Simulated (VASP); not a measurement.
# K2LiSbF6 (Fm-3m) in VASP: single point with PBEsol

Aim: the single point of K2LiSbF6 with PBEsol.

Everything below comes from runs of VASP 6.6.1. Logs are shortened: lines on timing, memory, paths and dates and some standing lists are left out, and cuts for length are marked.

**1. The cell of the first run**

The structure is cubic, space group Fm-3m (No. 225). The conventional cell has a = 8.599 Å, b = 8.599 Å, c = 8.599 Å, α = 90.00°, β = 90.00°, γ = 90.00°. Within 4.0 Å of K (site symmetry -43m) lie 12 F at 3.04 Å and 4 Li at 3.72 Å and 4 Sb at 3.72 Å. Within 2.8 Å of Li (site symmetry m-3m) lie 6 F at 2.10 Å. Sb (site symmetry m-3m) has 6 F at 2.20 Å within 2.9 Å. F (site symmetry 4mm) has 1 Li at 2.10 Å and 1 Sb at 2.20 Å within 2.8 Å.

**2. Single point, PBEsol**

File POSCAR:

```
K2LiSbF6
1.0
    0.0000000000      4.2994670000      4.2994670000
    4.2994670000      0.0000000000      4.2994670000
    4.2994670000      4.2994670000      0.0000000000
K Li Sb F
2 1 1 6
Direct
    0.7500000000      0.7500000000      0.7500000000
    0.2500000000      0.2500000000      0.2500000000
    0.5000000000      0.5000000000      0.5000000000
    0.0000000000      0.0000000000      0.0000000000
    0.7439990000      0.2560010000      0.2560010000
    0.2560010000      0.2560010000      0.7439990000
    0.7439990000      0.7439990000      0.2560010000
    0.7439990000      0.2560010000      0.7439990000
    0.2560010000      0.7439990000      0.2560010000
    0.2560010000      0.7439990000      0.7439990000
```

File INCAR.step1:

```
PREC = Accurate
ENCUT = 650
EDIFF = 1E-6
ISMEAR = 0
SIGMA = 0.01
LREAL = False
LASPH = True
NELM = 120
ALGO = Normal
ISIF = 2
LWAVE = False
LCHARG = True
GGA = PS
NBANDS = 45
GGA_COMPAT = False
NEDOS = 2001
LORBIT = 11
```

File KPOINTS.step1:

```
Automatic mesh
0
Gamma
  4 4 4
```

File INCAR.step2:

```
PREC = Accurate
ENCUT = 650
EDIFF = 1E-6
ISMEAR = -5
SIGMA = 0.01
LREAL = False
LASPH = True
NELM = 120
ALGO = Normal
ISIF = 2
LWAVE = False
LCHARG = False
GGA = PS
LORBIT = 11
NEDOS = 1001
ICHARG = 11
GGA_COMPAT = False
```

File KPOINTS.step2:

```
Automatic mesh
0
Gamma
  6 6 6
```

Potentials or basis: VASP PAW PBE potentials, release 64 (K_sv, Li_sv, Sb, F).

Started as:

```
> cat potpaw_PBE.64/K_sv/POTCAR potpaw_PBE.64/Li_sv/POTCAR potpaw_PBE.64/Sb/POTCAR potpaw_PBE.64/F/POTCAR > POTCAR
> cp INCAR.step1 INCAR
> cp KPOINTS.step1 KPOINTS
> mpirun -np 1 vasp_std > vasp.out
> cp INCAR.step2 INCAR
> cp KPOINTS.step2 KPOINTS
> mpirun -np 1 vasp_std > vasp.out
```

OUTCAR:

```text
PREC = Accurate
   ENCUT = 650
   EDIFF = 1E-6
   ISMEAR = -5
   LREAL = False
   LASPH = True
   NELM = 120
   ISIF = 2
   GGA = PS
   LORBIT = 11
   ICHARG = 11

 ion  position               nearest neighbor table
   1  0.750  0.750  0.750-   4 3.72   4 3.72   4 3.72   4 3.72
   2  0.250  0.250  0.250-   4 3.72   4 3.72   4 3.72   4 3.72
   3  0.500  0.500  0.500-   5 2.10   6 2.10   7 2.10   8 2.10   9 2.10  10 2.10
   4  0.000  0.000  0.000-   5 2.20   6 2.20   7 2.20   8 2.20   9 2.20  10 2.20   1 3.72   1 3.72
                             1 3.72   2 3.72   1 3.72   2 3.72   2 3.72   2 3.72
   5  0.744  0.256  0.256-   3 2.10   4 2.20
   6  0.256  0.256  0.744-   3 2.10   4 2.20
   7  0.744  0.744  0.256-   3 2.10   4 2.20
   8  0.744  0.256  0.744-   3 2.10   4 2.20
   9  0.256  0.744  0.256-   3 2.10   4 2.20
  10  0.256  0.744  0.744-   3 2.10   4 2.20

  LATTYP: Found a face centered cubic cell.
 ALAT       =     8.5989340000

  Lattice vectors:

 A1 = (   0.0000000000,   4.2994670000,   4.2994670000)
 A2 = (   4.2994670000,   0.0000000000,   4.2994670000)
 A3 = (   4.2994670000,   4.2994670000,   0.0000000000)

Analysis of symmetry for initial positions (statically):
=====================================================================
 Subroutine PRICEL returns:
 Original cell was already a primitive cell.

 Routine SETGRP: Setting up the symmetry group for a
 face centered cubic supercell.

 Subroutine GETGRP returns: Found 48 space group operations
 (whereof 48 operations were pure point group operations)
 out of a pool of 48 trial point group operations.

The static configuration has the point symmetry O_h .

Analysis of symmetry for dynamics (positions and initial velocities):
=====================================================================
 Subroutine PRICEL returns:
 Original cell was already a primitive cell.

 Routine SETGRP: Setting up the symmetry group for a
 face centered cubic supercell.

 Subroutine GETGRP returns: Found 48 space group operations
 (whereof 48 operations were pure point group operations)
 out of a pool of 48 trial point group operations.

The dynamic configuration has the point symmetry O_h .

 Subroutine INISYM returns: Found 48 space group operations
 (whereof 48 operations are pure point group operations),
[... 124 lines left out ...]
     AMIX     =   0.40;   BMIX     =  1.00
     AMIX_MAG =   1.60;   BMIX_MAG =  1.00
  volume/ion in A,a.u.               =      15.90       107.27
  Fermi-wavevector in a.u.,A,eV,Ry     =   1.233540  2.331052 20.702905  1.521621
  Thomas-Fermi vector in A             =   2.368266
   LORBIT       =     11    0 simple, 1 ext, 2 COOP (PROOUT), +10 PAW based schemes
   GGA     = PS    functional components
   LHFCALC =     F    Hartree Fock is set to
   AEXX    =    0.0000 exact exchange contribution
   IVDW    =     0    specifies the selected vdW correction
   LEPSILON=     F    determine dielectric tensor
   LRPA    =     F    only Hartree local field effects (RPA)
 non-spin polarized calculation
 Fermi weights with tetrahedron method with Bloechl corrections
  energy-cutoff  :      650.00
  volume of cell :      158.95
 maximum number of plane-waves:      6014
 NGX is ok and might be reduce to    54

 number of electron      68.0000011 magnetization

 Free energy of the ion-electron system (eV)
  ---------------------------------------------------
  ext. energy  EPLUGINS =         0.00000000
  ---------------------------------------------------
  free energy    TOTEN  =       -46.83648488 eV

  energy without entropy =      -46.83648488  energy(sigma->0) =      -46.83648488

 E-fermi :   0.6590     XC(G=0):  -9.0169

 val. band max:        0.6573784320   @ k =   0.5000   0.5000   0.0000
 cond. band min:       4.6933403984   @ k =   0.5000   0.0000   0.0000
 fundamental gap:      4.0359619664
 Fermi energy:         0.6589949233

 k-point     1 :       0.0000    0.0000    0.0000
  band No.  band energies     occupation
      1     -42.1099      2.00000
      2     -27.8362      2.00000
      3     -27.8169      2.00000
      4     -21.5220      2.00000
      5     -21.1598      2.00000
      6     -21.1598      2.00000
[... 677 lines left out ...]
     39       8.4733      0.00000
     40       8.6335      0.00000

------------------------ aborting loop because EDIFF is reached ----------------------------------------

  FORCE on cell =-STRESS in cart. coord.  units (eV):
  Direction    XX          YY          ZZ          XY          YZ          ZX
  --------------------------------------------------------------------------------------
  -------------------------------------------------------------------------------------
  Total       -2.6564964     -2.6564964     -2.6564964      0.0000000     -0.0000000      0.0000000
  in kB      -26.7760163    -26.7760163    -26.7760163      0.0000000     -0.0000000      0.0000000
  external PRESSURE =     -26.7760163 kB  Pullay stress =       0.0000000 kB

 VOLUME and BASIS-vectors are now :
 -----------------------------------------------------------------------------
  energy-cutoff  :      650.00
  volume of cell :      158.95
      direct lattice vectors                 reciprocal lattice vectors
     0.000000000  4.299467000  4.299467000    -0.116293485  0.116293485  0.116293485
     4.299467000  0.000000000  4.299467000     0.116293485 -0.116293485  0.116293485
     4.299467000  4.299467000  0.000000000     0.116293485  0.116293485 -0.116293485

 POSITION                                       TOTAL-FORCE (eV/Angst)
 -----------------------------------------------------------------------------------
      6.44920      6.44920      6.44920        -0.000000     -0.000000     -0.000000
      2.14973      2.14973      2.14973         0.000000      0.000000     -0.000000
      4.29947      4.29947      4.29947         0.000000      0.000000     -0.000000
      0.00000      0.00000      0.00000         0.000000     -0.000000     -0.000000
      2.20134      4.29947      4.29947        -0.137530      0.000000     -0.000000
      4.29947      4.29947      2.20134         0.000000      0.000000     -0.137530
      4.29947      4.29947      6.39760         0.000000      0.000000      0.137530
      4.29947      6.39760      4.29947         0.000000      0.137530     -0.000000
      4.29947      2.20134      4.29947         0.000000     -0.137530     -0.000000
      6.39760      4.29947      4.29947         0.137530      0.000000     -0.000000
 -----------------------------------------------------------------------------------
    total drift:                                0.000000      0.000000     -0.000000

  FREE ENERGIE OF THE ION-ELECTRON SYSTEM (eV)
  ---------------------------------------------------
  free  energy   TOTEN  =       -46.8364848786 eV

  energy  without entropy=      -46.8364848786  energy(sigma->0) =      -46.83648488

 total charge

# of ion       s       p       d       tot
------------------------------------------
    1        1.950   5.568   0.015   7.533
    2        1.950   5.568   0.015   7.533
    3        2.007   0.035   0.000   2.042
    4        1.415   0.629   0.104   2.147
    5        1.733   4.324   0.000   6.057
    6        1.733   4.324   0.000   6.057
    7        1.733   4.324   0.000   6.057
    8        1.733   4.324   0.000   6.057
    9        1.733   4.324   0.000   6.057
   10        1.733   4.324   0.000   6.057
--------------------------------------------------
tot         17.720  37.746   0.133  55.600
```

It took 3.5 min on 1 thread of Intel Xeon Platinum 8375C at 2.90GHz (Ice Lake), shared host; peak memory 0.45 GiB.

Results:

```yaml
Valence_electrons_inside_the_program's_atomic_spheres: K 7.53; Li 2.04; Sb 2.15; F 6.06
```

Levels at points of the mesh, in eV from the valence-band top:
| k point | band 31 | band 32 | band 33 | band 34 | band 35 | band 36 | band 37 | band 38 |
| --- | --- | --- | --- | --- | --- | --- | --- | --- |
| (0.00, 0.00, 0.00) | -2.55 | -2.55 | -2.55 | -0.89 | 4.25 | 4.25 | 4.25 | 5.31 |
| (0.50, 0.00, 0.00) | -2.81 | -2.79 | -2.78 | -0.27 | 4.04 | 4.87 | 4.87 | 7.01 |
| (0.50, 0.50, 0.00) | -3.01 | -3.01 | -2.56 | 0.00 | 4.54 | 4.71 | 4.71 | 7.80 |

Caveat: the PAW data sets were made with another functional, which shifts forces and pressure a little; spin-orbit coupling is left out, which moves the levels of the heavy elements.
